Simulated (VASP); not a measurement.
```cif
data_AuCu3
_chemical_formula_sum 'Cu3 Au1'
_space_group_name_H-M_alt 'Pm-3m'
_space_group_IT_number 221
_space_group_name_Hall '-P 4 2 3'
_cell_length_a 3.71546
_cell_length_b 3.71546
_cell_length_c 3.71546
_cell_angle_alpha 90.000
_cell_angle_beta 90.000
_cell_angle_gamma 90.000
loop_
_atom_site_label
_atom_site_type_symbol
_atom_site_symmetry_multiplicity
_atom_site_Wyckoff_symbol
_atom_site_fract_x
_atom_site_fract_y
_atom_site_fract_z
_atom_site_occupancy
Cu1 Cu 3 c 0.00000 0.50000 0.50000 1
Au1 Au 1 a 0.00000 0.00000 0.00000 1
```

All values below come from AM05 GGA, VASP's PBE PAW potentials (set 64) (plane waves; VASP 6.6.1). Settings: 520 eV cut-off, 8×8×8 Γ-centred mesh, first-order Methfessel-Paxton smearing of 0.10 eV, potentials Cu Au.

Give the energy at these volumes per atom, relative to the lowest: 12.04, 12.42, 12.81, 13.19, 13.58 Å³.

27.8, 6.8, 0.0, 5.1, 20.2 meV/atom. A third-order Birch-Murnaghan fit gives B0 = 164 GPa and B0′ = 4.9.

Measured: a 3.750 Å (computed value off by -0.9 %), as given by Niraj K. Nepal et al., Physical Review B (2019), arXiv:1905.09348. The calculation is for a static lattice, while the measured a holds thermal and zero-point effects, which are part of the difference.

The compound is Cu3Au in the L1_2 structure. It was relaxed first.
